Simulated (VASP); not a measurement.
# SrCa (P-6m2) in VASP: notebook, part 2 of 2

VASP 6.6.1. The steps go on from the part before.

## (4) Single point, r2SCAN (strain along c alone, the other axes held: -2.0 %)

POSCAR

```
SrCa
1.0
    4.1271635711      0.0000000000      0.0000000000
   -2.0635817855      3.5742284981      0.0000000000
    0.0000000000      0.0000000000      6.6476814266
Sr Ca
1 1
Direct
    0.6666666667      0.3333333333      0.5000000000
    0.0000000000      0.0000000000      0.0000000000
```

INCAR.step1

```
PREC = Accurate
ENCUT = 520
ISMEAR = 0
SIGMA = 0.1
LREAL = F
LASPH = T
NELM = 80
NBANDS = 17
GGA = PE
ALGO = Normal
EDIFF = 1E-4
LWAVE = T
LCHARG = F
```

INCAR.step2

```
PREC = Accurate
ENCUT = 520
EDIFF = 1E-6
ISMEAR = 0
SIGMA = 0.1
LREAL = F
LASPH = T
NELM = 80
ALGO = Normal
ISIF = 2
LWAVE = F
LCHARG = F
METAGGA = R2SCAN
LMIXTAU = T
NBANDS = 17
ISTART = 1
```

KPOINTS

```
regular mesh
0
Gamma
  12 12 6
```

Potentials or basis: VASP PAW PBE potentials, release 64 (Sr_sv, Ca_sv).

The run is started by

```
cat potpaw_PBE.64/Sr_sv/POTCAR potpaw_PBE.64/Ca_sv/POTCAR > POTCAR
cp INCAR.step1 INCAR
mpirun -np 1 vasp_std > vasp.out
cp INCAR.step2 INCAR
mpirun -np 1 vasp_std > vasp.out
```

OUTCAR:

```text
PREC = Accurate
   ENCUT = 520
   EDIFF = 1E-6
   ISMEAR = 0
   LREAL = F
   LASPH = T
   NELM = 80
   ISIF = 2
   METAGGA = R2SCAN
   ISTART = 1

 ion  position               nearest neighbor table
   1  0.667  0.333  0.500-   2 4.09   2 4.09   2 4.09   2 4.09   2 4.09   2 4.09
   2  0.000  0.000  0.000-   1 4.09   1 4.09   1 4.09   1 4.09   1 4.09   1 4.09

  LATTYP: Found a hexagonal cell.
 ALAT       =     4.1271635711
 C/A-ratio  =     1.6107143107

  Lattice vectors:

 A1 = (   4.1271635711,   0.0000000000,   0.0000000000)
 A2 = (  -2.0635817855,   3.5742284981,   0.0000000000)
 A3 = (   0.0000000000,   0.0000000000,   6.6476814266)

Analysis of symmetry for initial positions (statically):
=====================================================================
 Subroutine PRICEL returns:
 Original cell was already a primitive cell.

 Routine SETGRP: Setting up the symmetry group for a
 hexagonal supercell.

 Subroutine GETGRP returns: Found 12 space group operations
 (whereof 12 operations were pure point group operations)
 out of a pool of 24 trial point group operations.

The static configuration has the point symmetry D_3h.

Analysis of symmetry for dynamics (positions and initial velocities):
=====================================================================
 Subroutine PRICEL returns:
 Original cell was already a primitive cell.

 Routine SETGRP: Setting up the symmetry group for a
 hexagonal supercell.

 Subroutine GETGRP returns: Found 12 space group operations
 (whereof 12 operations were pure point group operations)
 out of a pool of 24 trial point group operations.

The dynamic configuration has the point symmetry D_3h.

 Subroutine INISYM returns: Found 12 space group operations
 (whereof 12 operations are pure point group operations),
 and found     1 'primitive' translations

----------------------------------------------------------------------------------------

[... 110 lines left out ...]
   IMIX   =      4    mixing-type and parameters
     AMIX     =   0.40;   BMIX     =  1.00
     AMIX_MAG =   1.60;   BMIX_MAG =  1.00
  volume/ion in A,a.u.               =      49.03       330.88
  Fermi-wavevector in a.u.,A,eV,Ry     =   0.963644  1.821024 12.634511  0.928610
  Thomas-Fermi vector in A             =   2.093207
   LORBIT       =      0    0 simple, 1 ext, 2 COOP (PROOUT), +10 PAW based schemes
   METAGGA = R2SCAN    functional components
   LHFCALC =     F    Hartree Fock is set to
   AEXX    =    0.0000 exact exchange contribution
   IVDW    =     0    specifies the selected vdW correction
   LEPSILON=     F    determine dielectric tensor
   LRPA    =     F    only Hartree local field effects (RPA)
 non-spin polarized calculation
 Gauss-broadening in eV      SIGMA  =   0.10
  energy-cutoff  :      520.00
  volume of cell :       98.06
 maximum number of plane-waves:      2671
 NGX is ok and might be reduce to    32
   NGX = 15   NGY = 15   NGZ = 25

 number of electron      19.9999998 magnetization

 Free energy of the ion-electron system (eV)
  ---------------------------------------------------
  ext. energy  EPLUGINS =         0.00000000
  ---------------------------------------------------
  free energy    TOTEN  =       -22.07160654 eV

  energy without entropy =      -22.06177195  energy(sigma->0) =      -22.06668924

 E-fermi :   1.7923     XC(G=0):  -7.9585

 val. band max:        1.7691860506   @ k =   0.2500   0.0833   0.0000
 cond. band min:       1.7980890426   @ k =   0.3333  -0.0000   0.0000
 fundamental gap:      0.0289029920
 Fermi energy:         1.7922841157

 k-point     1 :       0.0000    0.0000    0.0000
  band No.  band energies     occupation
      1     -42.3467      2.00000
      2     -36.0673      2.00000
      3     -22.4454      2.00000
      4     -22.4015      2.00000
      5     -22.4015      2.00000
      6     -17.4322      2.00000
[... 457 lines left out ...]
      4     -22.4385      2.00000
      5     -22.4127      2.00000
      6     -17.5056      2.00000
[... 9 lines left out ...]
     16       5.2376      0.00000
     17       5.4952      0.00000

 [... further k-points ...]

------------------------ aborting loop because EDIFF is reached ----------------------------------------

  FORCE on cell =-STRESS in cart. coord.  units (eV):
  Direction    XX          YY          ZZ          XY          YZ          ZX
  --------------------------------------------------------------------------------------
  -------------------------------------------------------------------------------------
  Total        0.0706360      0.0706360      0.4850726      0.0000000     -0.0000000      0.0000000
  in kB        1.1540708      1.1540708      7.9252522      0.0000000     -0.0000000      0.0000000
  external PRESSURE =       3.4111313 kB  Pullay stress =       0.0000000 kB

 VOLUME and BASIS-vectors are now :
 -----------------------------------------------------------------------------
  energy-cutoff  :      520.00
  volume of cell :       98.06
      direct lattice vectors                 reciprocal lattice vectors
     4.127163571  0.000000000  0.000000000     0.242297157  0.139890329  0.000000000
    -2.063581785  3.574228498  0.000000000     0.000000000  0.279780658  0.000000000
     0.000000000  0.000000000  6.647681427     0.000000000  0.000000000  0.150428388

 POSITION                                       TOTAL-FORCE (eV/Angst)
 -----------------------------------------------------------------------------------
      2.06358      1.19141      3.32384        -0.000000      0.000000      0.000000
      0.00000      0.00000      0.00000         0.000000     -0.000000      0.000000
 -----------------------------------------------------------------------------------
    total drift:                               -0.000000      0.000000      0.000000

  FREE ENERGIE OF THE ION-ELECTRON SYSTEM (eV)
  ---------------------------------------------------
  free  energy   TOTEN  =       -22.0716065358 eV

  energy  without entropy=      -22.0617719528  energy(sigma->0) =      -22.06668924
```

Wall time 5.9 min (1 thread of AMD EPYC 9R45 (Zen 5), shared host); peak memory 0.29 GiB.

What came out:

```yaml
Free_energy: -22.0716 eV
Pressure: 0.3 GPa
Band_gap_on_the_k_mesh: zero (bands 10 and 11 overlap by 0.51 eV)
```

Levels at points of the mesh, in eV from the Fermi level:
```tsv
k point	band 6	band 7	band 8	band 9	band 10	band 11	band 12	band 13	band 14	band 15
(0.00, 0.00, 0.00)	-19.22	-19.13	-19.13	-4.08	-1.03	-0.15	2.47	2.47	2.59	3.04
(0.50, 0.00, 0.00)	-19.35	-19.19	-19.18	-1.21	-0.72	0.15	0.35	1.47	2.13	2.37
(0.00, 0.00, 0.50)	-19.23	-19.13	-19.13	-3.06	-3.00	1.50	1.57	2.41	2.41	2.58
(0.50, 0.00, 0.50)	-19.35	-19.19	-19.18	-0.87	-0.67	-0.05	0.25	1.54	1.64	2.89
```

Caveat: the cell differs from its parent crystal (strain along c alone, the other axes held: -2.0 %); the PAW data sets were made with another functional, which shifts forces and pressure a little.

## (5) The runs side by side

```tsv
cell	gap on the mesh (eV)	pressure (GPa)
a = 4.127, b = 4.127, c = 6.376 Å, angles 90.0, 90.0, 120.0°, 2 atoms	none	1.1
a = 4.127, b = 4.127, c = 6.512 Å, angles 90.0, 90.0, 120.0°, 2 atoms	none	0.7
a = 4.127, b = 4.127, c = 6.648 Å, angles 90.0, 90.0, 120.0°, 2 atoms	none	0.3
```

Alike in all rows: task single point; level r2SCAN; potentials or basis VASP PAW PBE potentials, release 64 (Sr_sv, Ca_sv); no spin polarisation; k mesh 12 × 12 × 6; cutoff (eV) 520; smearing gaussian 0.1 eV.

Caveats: the PAW data sets were made with another functional, which shifts forces and pressure a little.

Absolute energies hang on the potentials; compare differences alone.

The gap in the log of VASP goes by the Fermi energy; the results here count the filled bands.